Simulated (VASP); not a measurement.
# SiP (P-3m1) in VASP: single point with PBE+D3(BJ)

Aim: the single point of SiP with PBE+D3(BJ).

Everything below comes from runs of VASP 6.6.1. Logs are shortened: lines on timing, memory, paths and dates and some standing lists are left out, and cuts for length are marked.

## (1) The cell of the first run

It takes space group P-3m1 (No. 164, trigonal). The conventional cell has a = 3.519 Å, b = 3.519 Å, c = 8.668 Å, α = 90.00°, β = 90.00°, γ = 120.00°. Within 2.7 Å of Si (site symmetry 3m) lie 3 Si at 2.03 Å. P (site symmetry 3m) has 3 P at 2.33 Å within 3.1 Å.

## (2) Single point, PBE+D3(BJ)

INCAR

```
SYSTEM = SiP
ALGO     = Normal         ! electronic algorithm
EDIFF    = 1E-6           ! SCF threshold, eV
ENCUT    = 500            ! plane-wave cutoff, eV
GGA      = PE             ! functional
GGA_COMPAT= .False.      
ISIF     = 2              ! what is computed and relaxed
ISMEAR   = 0              ! smearing method
IVDW     = 12             ! dispersion correction
LASPH    = .True.         ! aspherical terms in the spheres
LCHARG   = .True.         ! write CHGCAR
LELF     = .True.         ! ELF
LREAL    = .False.        ! projectors in reciprocal space
LVHAR    = .True.       
LWAVE    = .False.        ! write WAVECAR
NBANDS   = 17             ! bands
NELM     = 120            ! most SCF steps
PREC     = Accurate       ! precision mode
SIGMA    = 0.1            ! smearing width, eV
```

KPOINTS

```
k-points
0
Gamma
  6 6 2
  0 0 0
```

POSCAR

```
SiP
1.0
    3.5192899700      0.0000000000      0.0000000000
   -1.7596449900      3.0477945200      0.0000000000
    0.0000000000      0.0000000000      8.6676655600
Si P
2 2
Direct
    0.6666666700      0.3333333300      0.5045118600
    0.3333333300      0.6666666700      0.4954881400
    0.6666666700      0.3333333300      0.0654415500
    0.3333333300      0.6666666700      0.9345584500
```

Potentials or basis: VASP PAW PBE potentials, release 64 (Si, P).

Command:

```console
cat potpaw_PBE.64/Si/POTCAR potpaw_PBE.64/P/POTCAR > POTCAR
mpirun -np 1 vasp_std > vasp.out
```

OUTCAR:

```text
SYSTEM = SiP
   EDIFF = 1E-6
   ENCUT = 500
   GGA = PE
   ISIF = 2
   ISMEAR = 0
   IVDW = 12
   LASPH = .True.
   LREAL = .False.
   NELM = 120
   PREC = Accurate
 IVDW          = 12

 ion  position               nearest neighbor table
   1  0.667  0.333  0.505-   2 2.03   2 2.03   2 2.03
   2  0.333  0.667  0.495-   1 2.03   1 2.03   1 2.03
   3  0.667  0.333  0.065-   4 2.33   4 2.33   4 2.33
   4  0.333  0.667  0.935-   3 2.33   3 2.33   3 2.33

  LATTYP: Found a hexagonal cell.
 ALAT       =     3.5192899700
 C/A-ratio  =     2.4629017881

  Lattice vectors:

 A1 = (   3.5192899700,   0.0000000000,   0.0000000000)
 A2 = (  -1.7596449900,   3.0477945200,   0.0000000000)
 A3 = (   0.0000000000,   0.0000000000,   8.6676655600)

Analysis of symmetry for initial positions (statically):
=====================================================================
 Subroutine PRICEL returns:
 Original cell was already a primitive cell.

 Routine SETGRP: Setting up the symmetry group for a
 hexagonal supercell.

 Subroutine GETGRP returns: Found 12 space group operations
 (whereof 12 operations were pure point group operations)
 out of a pool of 24 trial point group operations.

The static configuration has the point symmetry D_3d.

Analysis of symmetry for dynamics (positions and initial velocities):
=====================================================================
 Subroutine PRICEL returns:
 Original cell was already a primitive cell.

 Routine SETGRP: Setting up the symmetry group for a
 hexagonal supercell.

 Subroutine GETGRP returns: Found 12 space group operations
 (whereof 12 operations were pure point group operations)
 out of a pool of 24 trial point group operations.

The dynamic configuration has the point symmetry D_3d.

 Subroutine INISYM returns: Found 12 space group operations
 (whereof 12 operations are pure point group operations),
 and found     1 'primitive' translations

----------------------------------------------------------------------------------------

                                     Primitive cell

  volume of cell :      92.9700

  direct lattice vectors                    reciprocal lattice vectors
     3.519289970  0.000000000  0.000000000     0.284148226  0.164053055  0.000000000
    -1.759644990  3.047794520  0.000000000     0.000000000  0.328106109  0.000000000
     0.000000000  0.000000000  8.667665560     0.000000000  0.000000000  0.115371318

  length of vectors
     3.519289970  3.519289975  8.667665560     0.328106109  0.328106109  0.115371318

  position of ions in fractional coordinates (direct lattice)
     0.666666670  0.333333330  0.504511860
     0.333333330  0.666666670  0.495488140
     0.666666670  0.333333330  0.065441550
     0.333333330  0.666666670  0.934558450

  ion indices of the primitive-cell ions
   primitive index   ion index
                 1           1
                 2           2
                 3           3
                 4           4

----------------------------------------------------------------------------------------

 KPOINTS: k-points

Automatic generation of k-mesh.
 Grid dimensions read from file:
 generate k-points for:    6    6    2

 Generating k-lattice:

  Cartesian coordinates                     Fractional coordinates (reciprocal lattice)
     0.047358038  0.027342176  0.000000000     0.166666667  0.000000000  0.000000000
     0.000000000  0.054684351  0.000000000     0.000000000  0.166666667  0.000000000
     0.000000000  0.000000000  0.057685659     0.000000000  0.000000000  0.500000000

  Length of vectors
     0.054684352  0.054684351  0.057685659

  Shift w.r.t. Gamma in fractional coordinates (k-lattice)
     0.000000000  0.000000000  0.000000000

 Subroutine IBZKPT returns following result:
 ===========================================

 Found     14 irreducible k-points:

 Following reciprocal coordinates:
            Coordinates               Weight
  0.000000  0.000000  0.000000      1.000000
  0.166667  0.000000  0.000000      6.000000
  0.333333  0.000000  0.000000      6.000000
  0.500000  0.000000  0.000000      3.000000
  0.166667  0.166667  0.000000      6.000000
  0.333333  0.166667  0.000000     12.000000
  0.333333  0.333333  0.000000      2.000000
  0.000000  0.000000  0.500000      1.000000
  0.166667  0.000000  0.500000      6.000000
  0.333333  0.000000  0.500000      6.000000
  0.500000  0.000000  0.500000      3.000000
  0.166667  0.166667  0.500000      6.000000
  0.333333  0.166667  0.500000     12.000000
  0.333333  0.333333  0.500000      2.000000
   k-points           NKPTS =     14   k-points in BZ     NKDIM =     14   number of bands    NBANDS=     17
   number of dos      NEDOS =    301   number of ions     NIONS =      4
   total plane-waves  NPLWV =  50176
   dimension x,y,z NGX =    28 NGY =   28 NGZ =   64
   dimension x,y,z NGXF=    56 NGYF=   56 NGZF=  128
   ions per type =               2   2
   NGX,Y,Z   is equivalent  to a cutoff of  13.23, 13.23, 12.28 a.u.
   NGXF,Y,Z  is equivalent  to a cutoff of  26.45, 26.45, 24.55 a.u.
 SYSTEM =  SiP
   PREC   = accura    normal or accurate (medium, high low for compatibility)
   ISTART =      0    job   : 0-new  1-cont  2-samecut
   ICHARG =      2    charge: 1-file 2-atom 10-const
   ISPIN  =      1    spin polarized calculation?
   LNONCOLLINEAR =      F non collinear calculations
   LSORBIT =      F    spin-orbit coupling
   LASPH  =      T    aspherical Exc in radial PAW
   ENCUT  =  500.0 eV  36.75 Ry    6.06 a.u.   6.42  6.42 15.80*2*pi/ulx,y,z
   NELM   =    120;   NELMIN=  2; NELMDL= -5     # of ELM steps
   EDIFF  = 0.1E-05   stopping-criterion for ELM
   LREAL  =      F    real-space projection
   EDIFFG = 0.1E-04   stopping-criterion for IOM
   NSW    =      0    number of steps for IOM
   IBRION =     -1    ionic relax: 0-MD 1-quasi-New 2-CG
   NFREE  =      0    steps in history (QN), initial steepest desc. (CG)
   ISIF   =      2    stress and relaxation
   ISYM   =      2    0-nonsym 1-usesym 2-fastsym
   POTIM  = 0.5000    time-step for ionic-motion
   TEBEG  =    0.0;   TEEND  =   0.0 temperature during run
   PSTRESS=    0.0 pullay stress
   NELECT =      18.0000    total number of electrons
   NUPDOWN=      -1.0000    fix difference up-down
   EMIN   =  10.00;   EMAX   =-10.00  energy-range for DOS
   EFERMI =   0.00;   METHOD = LEGACY
   ISMEAR =     0;   SIGMA  =   0.10  broadening in eV -4-tet -1-fermi 0-gaus
   EFERMI_NEDOS =   21; number of points for ismear=-14 and -15
   IALGO  =     38    algorithm
   IMIX   =      4    mixing-type and parameters
     AMIX     =   0.40;   BMIX     =  1.00
     AMIX_MAG =   1.60;   BMIX_MAG =  1.00
  volume/ion in A,a.u.               =      23.24       156.85
  Fermi-wavevector in a.u.,A,eV,Ry     =   0.947076  1.789714 12.203779  0.896952
  Thomas-Fermi vector in A             =   2.075134
   LORBIT       =      0    0 simple, 1 ext, 2 COOP (PROOUT), +10 PAW based schemes
   GGA     = PE    functional components
   LHFCALC =     F    Hartree Fock is set to
   AEXX    =    0.0000 exact exchange contribution
   IVDW    =    12    specifies the selected vdW correction
   LEPSILON=     F    determine dielectric tensor
   LRPA    =     F    only Hartree local field effects (RPA)
 non-spin polarized calculation
 Gauss-broadening in eV      SIGMA  =   0.10
  energy-cutoff  :      500.00
  volume of cell :       92.97
 maximum number of plane-waves:      2385
 NGX is ok and might be reduce to    28
   NGX = 13   NGY = 13   NGZ = 31

 number of electron      18.0000000 magnetization

 Free energy of the ion-electron system (eV)
  ---------------------------------------------------
  ext. energy  EPLUGINS =         0.00000000
  ---------------------------------------------------
  free energy    TOTEN  =       -18.70013297 eV

  energy without entropy =      -18.69506520  energy(sigma->0) =      -18.69759908

 E-fermi :   4.4348     XC(G=0):  -8.6445

 val. band max:        4.3995497422   @ k =   0.3333   0.3333   0.5000
 cond. band min:       4.4505012441   @ k =   0.5000   0.0000   0.5000
 fundamental gap:      0.0509515019
 Fermi energy:         4.4347758978

 k-point     1 :       0.0000    0.0000    0.0000
  band No.  band energies     occupation
      1     -10.2148      2.00000
      2      -8.1267      2.00000
      3      -2.7759      2.00000
      4       0.7655      2.00000
      5       2.0695      2.00000
      6       2.0695      2.00000
[... 9 lines left out ...]
     16       9.5556      0.00000
     17      12.3575      0.00000

 k-point     2 :       0.1667    0.0000    0.0000
  band No.  band energies     occupation
      1      -9.8432      2.00000
      2      -7.7246      2.00000
      3      -2.7791      2.00000
      4       0.0224      2.00000
      5       1.2762      2.00000
      6       1.2972      2.00000
[... 9 lines left out ...]
     16      10.4956      0.00000
     17      10.7856      0.00000

 k-point     3 :       0.3333    0.0000    0.0000
  band No.  band energies     occupation
      1      -8.7830      2.00000
      2      -6.5567      2.00000
      3      -4.1533      2.00000
      4      -1.6552      2.00000
      5      -0.5200      2.00000
      6       0.6898      2.00000
[... 9 lines left out ...]
     16      11.6867      0.00000
     17      11.9607      0.00000

 k-point     4 :       0.5000    0.0000    0.0000
  band No.  band energies     occupation
      1      -7.6989      2.00000
      2      -5.7084      2.00000
      3      -5.2241      2.00000
      4      -3.6426      2.00000
      5       0.1645      2.00000
      6       0.3839      2.00000
[... 9 lines left out ...]
     16      11.4826      0.00000
     17      11.8768      0.00000
[... 143 lines left out ...]
      1      -9.1185      2.00000
      2      -6.9464      2.00000
      3      -3.4811      2.00000
      4      -0.5393      2.00000
      5      -0.3215      2.00000
      6       0.1452      2.00000
[... 9 lines left out ...]
     16       9.7291      0.00000
     17       9.7819      0.00000

 k-point    13 :       0.3333    0.1667    0.5000
  band No.  band energies     occupation
      1      -7.8320      2.00000
      2      -5.5013      2.00000
      3      -5.2701      2.00000
      4      -2.8698      2.00000
      5      -0.9188      2.00000
      6       0.0622      2.00000
[... 9 lines left out ...]
     16      10.8614      0.00000
     17      11.1218      0.00000

 k-point    14 :       0.3333    0.3333    0.5000
  band No.  band energies     occupation
      1      -6.5305      2.00000
      2      -6.5305      2.00000
      3      -4.0099      2.00000
      4      -4.0099      2.00000
      5      -1.8433      2.00000
      6      -1.2009      2.00000
[... 9 lines left out ...]
     16      11.0038      0.00000
     17      11.4867      0.00000

------------------------ aborting loop because EDIFF is reached ----------------------------------------

 Edisp (eV)   -1.26558

 E8    (eV) :    -0.4954

  FORCE on cell =-STRESS in cart. coord.  units (eV):
  Direction    XX          YY          ZZ          XY          YZ          ZX
  --------------------------------------------------------------------------------------
  -------------------------------------------------------------------------------------
  Total      10.33457    10.33457    -0.27344    -0.00000     0.00000     0.00000
  in kB     178.09842   178.09842    -4.71221    -0.00000     0.00000     0.00000
  external pressure =      117.16 kB  Pullay stress =        0.00 kB

 VOLUME and BASIS-vectors are now :
 -----------------------------------------------------------------------------
  energy-cutoff  :      500.00
  volume of cell :       92.97
      direct lattice vectors                 reciprocal lattice vectors
     3.519289970  0.000000000  0.000000000     0.284148226  0.164053055  0.000000000
    -1.759644990  3.047794520  0.000000000     0.000000000  0.328106109  0.000000000
     0.000000000  0.000000000  8.667665560     0.000000000  0.000000000  0.115371318

 POSITION                                       TOTAL-FORCE (eV/Angst)
 -----------------------------------------------------------------------------------
      1.75965      1.01593      4.37294        -0.000000     -0.000000      0.347791
     -0.00000      2.03186      4.29473         0.000000      0.000000     -0.347791
      1.75965      1.01593      0.56723        -0.000000      0.000000      0.596802
     -0.00000      2.03186      8.10044         0.000000     -0.000000     -0.596802
 -----------------------------------------------------------------------------------
    total drift:                               -0.000000     -0.000000      0.000000

  FREE ENERGIE OF THE ION-ELECTRON SYSTEM (eV)
  ---------------------------------------------------
  free  energy   TOTEN  =       -19.9657123819 eV

  energy  without entropy=      -19.9606446118  energy(sigma->0) =      -19.96317850
```

Wall time 31 s (1 thread of Intel Xeon 8481C, shared host); peak memory 0.21 GiB.

Results:

* Free energy: -19.9657 eV
* Pressure: 11.7 GPa
* Largest force: 0.597 eV/Å
* Band gap on the k mesh: zero (bands 9 and 10 overlap by 0.30 eV)
* Dispersion energy per atom: -0.316 eV

Forces in eV/Å, atoms in the order of the input:
```
Si   0.000  0.000  0.348
Si   0.000  0.000 -0.348
P    0.000  0.000  0.597
P    0.000  0.000 -0.597
```

Caveat: the k points lie up to 0.36 Å⁻¹ apart.

The gap in the log of VASP goes by the Fermi energy; the results here count the filled bands.